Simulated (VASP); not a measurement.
Write the native input for VASP 6.6.1 that does the following.

* Task: single point
* Functional: PBE
* Potentials or basis: VASP PAW PBE potentials, release 64 (B, P, Bi_d)
* Cutoff: 520 eV
* k mesh: 6 × 6 × 4
* Occupations: gaussian, width 0.1 eV
* Spin: no spin polarisation
* Dipole correction: no
* Further INCAR settings: ALGO = Normal; EDIFF = 1e-07; NBANDS = 21

The structure of BiB2P lies in POSCAR:

```
BiB2P
1.0
    3.5269711954      0.0000000000      0.0000000000
    0.0000000000      3.5269711954      0.0000000000
    0.0000000000      0.0000000000      5.1404131325
B P Bi
2 1 1
Direct
    0.5000000000      0.0000000000      0.7728585659
    0.0000000000      0.5000000000      0.2271414341
    0.0000000000      0.0000000000      0.0000000000
    0.5000000000      0.5000000000      0.5000000000
```

The cell comes from a database or a generator and needn't be the stable form of this composition.

The cell isn't the ideal one: As replaced by Bi, lengths x 1.044, strained and moved within the space group.

One way to write it, as run:

INCAR

```
PREC = Accurate
ENCUT = 520
EDIFF = 1E-7
ISMEAR = 0
SIGMA = 0.1
LREAL = False
LASPH = True
NELM = 100
ALGO = Normal
ISIF = 2
LWAVE = False
LCHARG = False
GGA = PE
NBANDS = 21
```

KPOINTS

```
regular mesh
0
Gamma
  6 6 4
```

Potentials or basis: VASP PAW PBE potentials, release 64 (B, P, Bi_d).

Command:

```bash
$ cat potpaw_PBE.64/B/POTCAR potpaw_PBE.64/P/POTCAR potpaw_PBE.64/Bi_d/POTCAR > POTCAR
$ mpirun -np 1 vasp_std > vasp.out
```

Results of the run:

```json
{"Pressure": "0.3 GPa", "Largest force": "1.881 eV/Å", "Band gap on the k mesh": "0.58 eV, indirect (least direct gap 0.76 eV)"}
```

Caveat: spin-orbit coupling is left out, which as a rule narrows the gap of such compounds by several tenths of an eV; forces of over 1 eV/Å show positions far from the minimum, so gaps and moduli don't describe the material at rest.

It took 21 s on 1 thread of Intel(R) Xeon(R) Platinum 8559C (Emerald Rapids) (shared host), peak memory 0.2 GiB.
